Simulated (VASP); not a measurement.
# MoPd2 (Immm) in VASP: a series of runs, part 2 of 2

VASP 6.6.1. The steps go on from the part before.

### Step 4. Single point, PBEsol

This run uses another cell than the first one, of 14.86 Å³/atom.

INCAR reads:

```
SYSTEM = MoPd2
PREC = Accurate
ENCUT = 520
EDIFF = 1E-6
ISMEAR = -1
SIGMA = 0.05
LREAL = .FALSE.
LASPH = .TRUE.
NELM = 60
ALGO = Fast
ISIF = 2
LWAVE = .FALSE.
LCHARG = .FALSE.
GGA = PS
NBANDS = 24
```

KPOINTS reads:

```
regular mesh
0
G
  12 12 12
  0 0 0
```

POSCAR reads:

```
MoPd2
1.0
   -1.3735363700      1.9720347550      4.1138097200
    1.3735363700     -1.9720347550      4.1138097200
    1.3735363700      1.9720347550     -4.1138097200
Pd Mo
2 1
Direct
    0.6652031200      0.6652031200      0.0000000000
    0.3347968800      0.3347968800      0.0000000000
    0.0000000000      0.0000000000      0.0000000000
```

Potentials or basis: VASP PAW PBE potentials, release 64 (Pd, Mo_sv).

Launch:

```console
$ cat potpaw_PBE.64/Pd/POTCAR potpaw_PBE.64/Mo_sv/POTCAR > POTCAR
$ mpirun -np 1 vasp_std > vasp.out
```

OUTCAR:

```text
SYSTEM = MoPd2
   PREC = Accurate
   ENCUT = 520
   EDIFF = 1E-6
   ISMEAR = -1
   LREAL = .FALSE.
   LASPH = .TRUE.
   NELM = 60
   ISIF = 2
   GGA = PS

 ion  position               nearest neighbor table
   1  0.665  0.665  0.000-   2 2.72   3 2.75   3 2.76   3 2.76   3 2.76   3 2.76   2 2.78   2 2.78
                             2 2.78   2 2.78
   2  0.335  0.335  0.000-   1 2.72   3 2.75   3 2.76   3 2.76   3 2.76   3 2.76   1 2.78   1 2.78
                             1 2.78   1 2.78
   3  0.000  0.000  0.000-   1 2.75   2 2.75   1 2.76   2 2.76   1 2.76   1 2.76   1 2.76   2 2.76
                             2 2.76   2 2.76

  LATTYP: Found a body centered orthorhombic cell.
 ALAT       =     2.7470727400
 B/A-ratio  =     1.4357353748
 C/A-ratio  =     2.9950497197

  Lattice vectors:

 A1 = (  -1.3735363700,   1.9720347550,   4.1138097200)
 A2 = (   1.3735363700,  -1.9720347550,   4.1138097200)
 A3 = (   1.3735363700,   1.9720347550,  -4.1138097200)

Analysis of symmetry for initial positions (statically):
=====================================================================
 Subroutine PRICEL returns:
 Original cell was already a primitive cell.

 Routine SETGRP: Setting up the symmetry group for a
 body centered orthorhombic supercell.

 Subroutine GETGRP returns: Found  8 space group operations
 (whereof  8 operations were pure point group operations)
 out of a pool of  8 trial point group operations.

The static configuration has the point symmetry D_2h.

Analysis of symmetry for dynamics (positions and initial velocities):
=====================================================================
 Subroutine PRICEL returns:
 Original cell was already a primitive cell.

 Routine SETGRP: Setting up the symmetry group for a
 body centered orthorhombic supercell.

 Subroutine GETGRP returns: Found  8 space group operations
 (whereof  8 operations were pure point group operations)
 out of a pool of  8 trial point group operations.

The dynamic configuration has the point symmetry D_2h.

 Subroutine INISYM returns: Found  8 space group operations
 (whereof  8 operations are pure point group operations),
 and found     1 'primitive' translations

----------------------------------------------------------------------------------------

                                     Primitive cell

  volume of cell :      44.5717

  direct lattice vectors                    reciprocal lattice vectors
    -1.373536370  1.972034755  4.113809720     0.000000000  0.253545227  0.121541839
     1.373536370 -1.972034755  4.113809720     0.364023852  0.000000000  0.121541839
     1.373536370  1.972034755 -4.113809720     0.364023852  0.253545227  0.000000000

  length of vectors
     4.764341890  4.764341890  4.764341890     0.281171835  0.383778300  0.443619823

  position of ions in fractional coordinates (direct lattice)
     0.665203120  0.665203120  0.000000000
     0.334796880  0.334796880  0.000000000
     0.000000000  0.000000000  0.000000000

  ion indices of the primitive-cell ions
   primitive index   ion index
                 1           1
                 2           2
                 3           3

----------------------------------------------------------------------------------------

 KPOINTS: regular mesh

Automatic generation of k-mesh.
 Grid dimensions read from file:
 generate k-points for:   12   12   12

 Generating k-lattice:

  Cartesian coordinates                     Fractional coordinates (reciprocal lattice)
     0.000000000  0.021128769  0.010128487     0.083333333 -0.000000000  0.000000000
     0.030335321  0.000000000  0.010128487    -0.000000000  0.083333333  0.000000000
     0.030335321  0.021128769  0.000000000     0.000000000 -0.000000000  0.083333333

  Length of vectors
     0.023430986  0.031981525  0.036968319

  Shift w.r.t. Gamma in fractional coordinates (k-lattice)
     0.000000000  0.000000000  0.000000000

 Subroutine IBZKPT returns following result:
 ===========================================

 Found    280 irreducible k-points:

 Following reciprocal coordinates:
            Coordinates               Weight
  0.000000  0.000000  0.000000      1.000000
  0.083333 -0.000000  0.000000      4.000000
  0.166667  0.000000  0.000000      4.000000
  0.250000  0.000000  0.000000      4.000000
  0.333333  0.000000  0.000000      4.000000
  0.416667 -0.000000  0.000000      4.000000
[... 16 lines left out ...]
  0.250000  0.166667 -0.000000      8.000000
  0.333333  0.166667  0.000000      8.000000
 [... further k-points ...]
   k-points           NKPTS =    280   k-points in BZ     NKDIM =    280   number of bands    NBANDS=     24
   number of dos      NEDOS =    301   number of ions     NIONS =      3
   total plane-waves  NPLWV =  46656
   dimension x,y,z NGX =    36 NGY =   36 NGZ =   36
   dimension x,y,z NGXF=    72 NGYF=   72 NGZF=   72
   ions per type =               2   1
   NGX,Y,Z   is equivalent  to a cutoff of  12.56, 12.56, 12.56 a.u.
   NGXF,Y,Z  is equivalent  to a cutoff of  25.12, 25.12, 25.12 a.u.
 SYSTEM =  MoPd2
   PREC   = accura    normal or accurate (medium, high low for compatibility)
   ISTART =      0    job   : 0-new  1-cont  2-samecut
   ICHARG =      2    charge: 1-file 2-atom 10-const
   ISPIN  =      1    spin polarized calculation?
   LNONCOLLINEAR =      F non collinear calculations
   LSORBIT =      F    spin-orbit coupling
   LASPH  =      T    aspherical Exc in radial PAW
   ENCUT  =  520.0 eV  38.22 Ry    6.18 a.u.   8.86  8.86  8.86*2*pi/ulx,y,z
   NELM   =     60;   NELMIN=  2; NELMDL= -5     # of ELM steps
   EDIFF  = 0.1E-05   stopping-criterion for ELM
   LREAL  =      F    real-space projection
   EDIFFG = 0.1E-04   stopping-criterion for IOM
   NSW    =      0    number of steps for IOM
   IBRION =     -1    ionic relax: 0-MD 1-quasi-New 2-CG
   NFREE  =      0    steps in history (QN), initial steepest desc. (CG)
   ISIF   =      2    stress and relaxation
   ISYM   =      2    0-nonsym 1-usesym 2-fastsym
   POTIM  = 0.5000    time-step for ionic-motion
   TEBEG  =    0.0;   TEEND  =   0.0 temperature during run
   PSTRESS=    0.0 pullay stress
   NELECT =      34.0000    total number of electrons
   NUPDOWN=      -1.0000    fix difference up-down
   EMIN   =  10.00;   EMAX   =-10.00  energy-range for DOS
   EFERMI =   0.00;   METHOD = LEGACY
   ISMEAR =    -1;   SIGMA  =   0.05  broadening in eV -4-tet -1-fermi 0-gaus
   EFERMI_NEDOS =   21; number of points for ismear=-14 and -15
   IALGO  =     68    algorithm
   IMIX   =      4    mixing-type and parameters
     AMIX     =   0.40;   BMIX     =  1.00
     AMIX_MAG =   1.60;   BMIX_MAG =  1.00
  volume/ion in A,a.u.               =      14.86       100.26
  Fermi-wavevector in a.u.,A,eV,Ry     =   1.495827  2.826704 30.443032  2.237500
  Thomas-Fermi vector in A             =   2.607922
   LORBIT       =      0    0 simple, 1 ext, 2 COOP (PROOUT), +10 PAW based schemes
   GGA     = PS    functional components
   LHFCALC =     F    Hartree Fock is set to
   AEXX    =    0.0000 exact exchange contribution
   IVDW    =     0    specifies the selected vdW correction
   LEPSILON=     F    determine dielectric tensor
   LRPA    =     F    only Hartree local field effects (RPA)
 non-spin polarized calculation
 RMM-DIIS sequential band-by-band and
  energy-cutoff  :      520.00
  volume of cell :       44.57
 maximum number of plane-waves:      1217
   NGX = 17   NGY = 17   NGZ = 17

 number of electron      33.9999997 magnetization

 Free energy of the ion-electron system (eV)
  ---------------------------------------------------
  ext. energy  EPLUGINS =         0.00000000
  ---------------------------------------------------
  free energy    TOTEN  =       -24.12237807 eV

  energy without entropy =      -24.10363403  energy(sigma->0) =      -24.11300605

 E-fermi :  11.2613     XC(G=0): -13.5288

 val. band max:       11.2579803288   @ k =  -0.1667   0.4167  -0.0000
 cond. band min:      11.2618916855   @ k =  -0.0833   0.2500   0.0833
 fundamental gap:      0.0039113567
 Fermi energy:        11.2612580543

 k-point     1 :       0.0000    0.0000    0.0000
  band No.  band energies     occupation
      1     -50.0379      2.00000
      2     -24.1922      2.00000
      3     -24.1374      2.00000
      4     -23.5645      2.00000
      5       3.4541      2.00000
      6       6.1580      2.00000
[... 16 lines left out ...]
     23      20.0117      0.00000
     24      20.9789      0.00000
[... 598 lines left out ...]
      2     -24.1673      2.00000
      3     -24.1277      2.00000
      4     -23.7921      2.00000
      5       5.7138      2.00000
      6       5.8958      2.00000
[... 16 lines left out ...]
     23      19.9381      0.00000
     24      23.8710      0.00000

 [... further k-points ...]
[... 5 lines left out ...]
  --------------------------------------------------------------------------------------
  -------------------------------------------------------------------------------------
  Total       -1.4116354     -1.5209014     -1.5464947      0.0000000      0.0000000      0.0000000
  in kB      -50.7427753    -54.6704599    -55.5904376      0.0000000      0.0000000      0.0000000
  external PRESSURE =     -53.6678909 kB  Pullay stress =       0.0000000 kB

 VOLUME and BASIS-vectors are now :
 -----------------------------------------------------------------------------
  energy-cutoff  :      520.00
  volume of cell :       44.57
      direct lattice vectors                 reciprocal lattice vectors
    -1.373536370  1.972034755  4.113809720     0.000000000  0.253545227  0.121541839
     1.373536370 -1.972034755  4.113809720     0.364023852  0.000000000  0.121541839
     1.373536370  1.972034755 -4.113809720     0.364023852  0.253545227  0.000000000

 POSITION                                       TOTAL-FORCE (eV/Angst)
 -----------------------------------------------------------------------------------
      0.00000      0.00000      5.47304        -0.000000     -0.000000     -0.018018
      0.00000      0.00000      2.75458         0.000000      0.000000      0.018018
      0.00000      0.00000      0.00000         0.000000      0.000000      0.000000
 -----------------------------------------------------------------------------------
    total drift:                                0.000000      0.000000      0.000000

  FREE ENERGIE OF THE ION-ELECTRON SYSTEM (eV)
  ---------------------------------------------------
  free  energy   TOTEN  =       -24.1223780684 eV

  energy  without entropy=      -24.1036340259  energy(sigma->0) =      -24.11300605
```

stdout:

```text
POSCAR found type information on POSCAR PdMo
 POSCAR found :  2 types and       3 ions
 scaLAPACK will be used
 -----------------------------------------------------------------------------
|                                                                             |
|                                                                             |
|     You enforced a specific xc type in the INCAR file but a different       |
|     I HOPE YOU KNOW WHAT YOU ARE DOING!                                     |
|                                                                             |
 -----------------------------------------------------------------------------

 LDA part: xc-table for (Slater+PW92), standard interpolation
 POSCAR, INCAR and KPOINTS ok, starting setup
 FFT: planning ... GRIDC
 FFT: planning ... GRID_SOFT
 FFT: planning ... GRID
 WAVECAR not read
 entering main loop
```

Run time: 7.1 min. Hardware: 1 thread of Intel Xeon Platinum 8488C (Sapphire Rapids), shared host; peak memory 0.42 GiB.

What came out:

| Item | Value |
| --- | --- |
| Free energy | -24.1224 eV |
| Pressure | -5.4 GPa |
| Largest force | 0.018 eV/Å |
| Band gap on the k mesh | zero (bands 17 and 18 overlap by 2.10 eV) |

Forces in eV/Å, atoms in the order of the input:
```
Pd   0.000  0.000 -0.018
Pd   0.000  0.000  0.018
Mo   0.000  0.000  0.000
```

Stress tensor (GPa, compression positive):
```
-5.07  0.00  0.00
 0.00 -5.47  0.00
 0.00  0.00 -5.56
```

Levels at points of the mesh, in eV from the Fermi level:
```
           k point  band 13  band 14  band 15  band 16  band 17  band 18  band 19  band 20  band 21  band 22
(0.00, 0.00, 0.00)    -2.66    -2.22    -2.04    -1.72    -1.34    -0.89     1.26     2.02     5.49     7.36
(0.50, 0.00, 0.00)    -2.73    -2.05    -1.97    -1.24    -1.22     0.53     0.78     1.22     1.74     2.06
(0.00, 0.50, 0.00)    -1.84    -1.66     0.04     0.30     0.43     1.14     1.70     2.08     3.06     5.32
(0.50, 0.50, 0.00)    -2.40    -2.28    -0.87    -0.52     0.46     0.54     0.79     2.73     6.38     6.71
(0.50, 0.50, 0.50)    -2.67    -1.96    -1.83    -1.80    -1.04     1.25     1.50     1.84     2.18     2.69
```

Caveat: the cell stands under tension; the PAW data sets were made with another functional, which shifts forces and pressure a little.

### Step 5. The runs side by side

```tsv
cell	gap on the mesh (eV)	pressure (GPa)	largest force (eV/Å)
a = 4.827 Å, angles 146.5, 131.1, 60.6°, 3 atoms	none	-13.3	0.06
a = 4.858 Å, angles 146.5, 131.1, 60.6°, 3 atoms	none	-16.6	0.07
a = 4.764 Å, angles 146.5, 131.1, 60.6°, 3 atoms	none	-5.4	0.02
```

Alike in all rows: task single point; level PBEsol; potentials or basis VASP PAW PBE potentials, release 64 (Pd, Mo_sv); no spin polarisation; k mesh 12 × 12 × 12; cutoff (eV) 520; smearing fermi-dirac 0.05 eV.

Caveats: the cell stands under tension; the PAW data sets were made with another functional, which shifts forces and pressure a little.

Absolute energies hang on the potentials; compare differences alone.
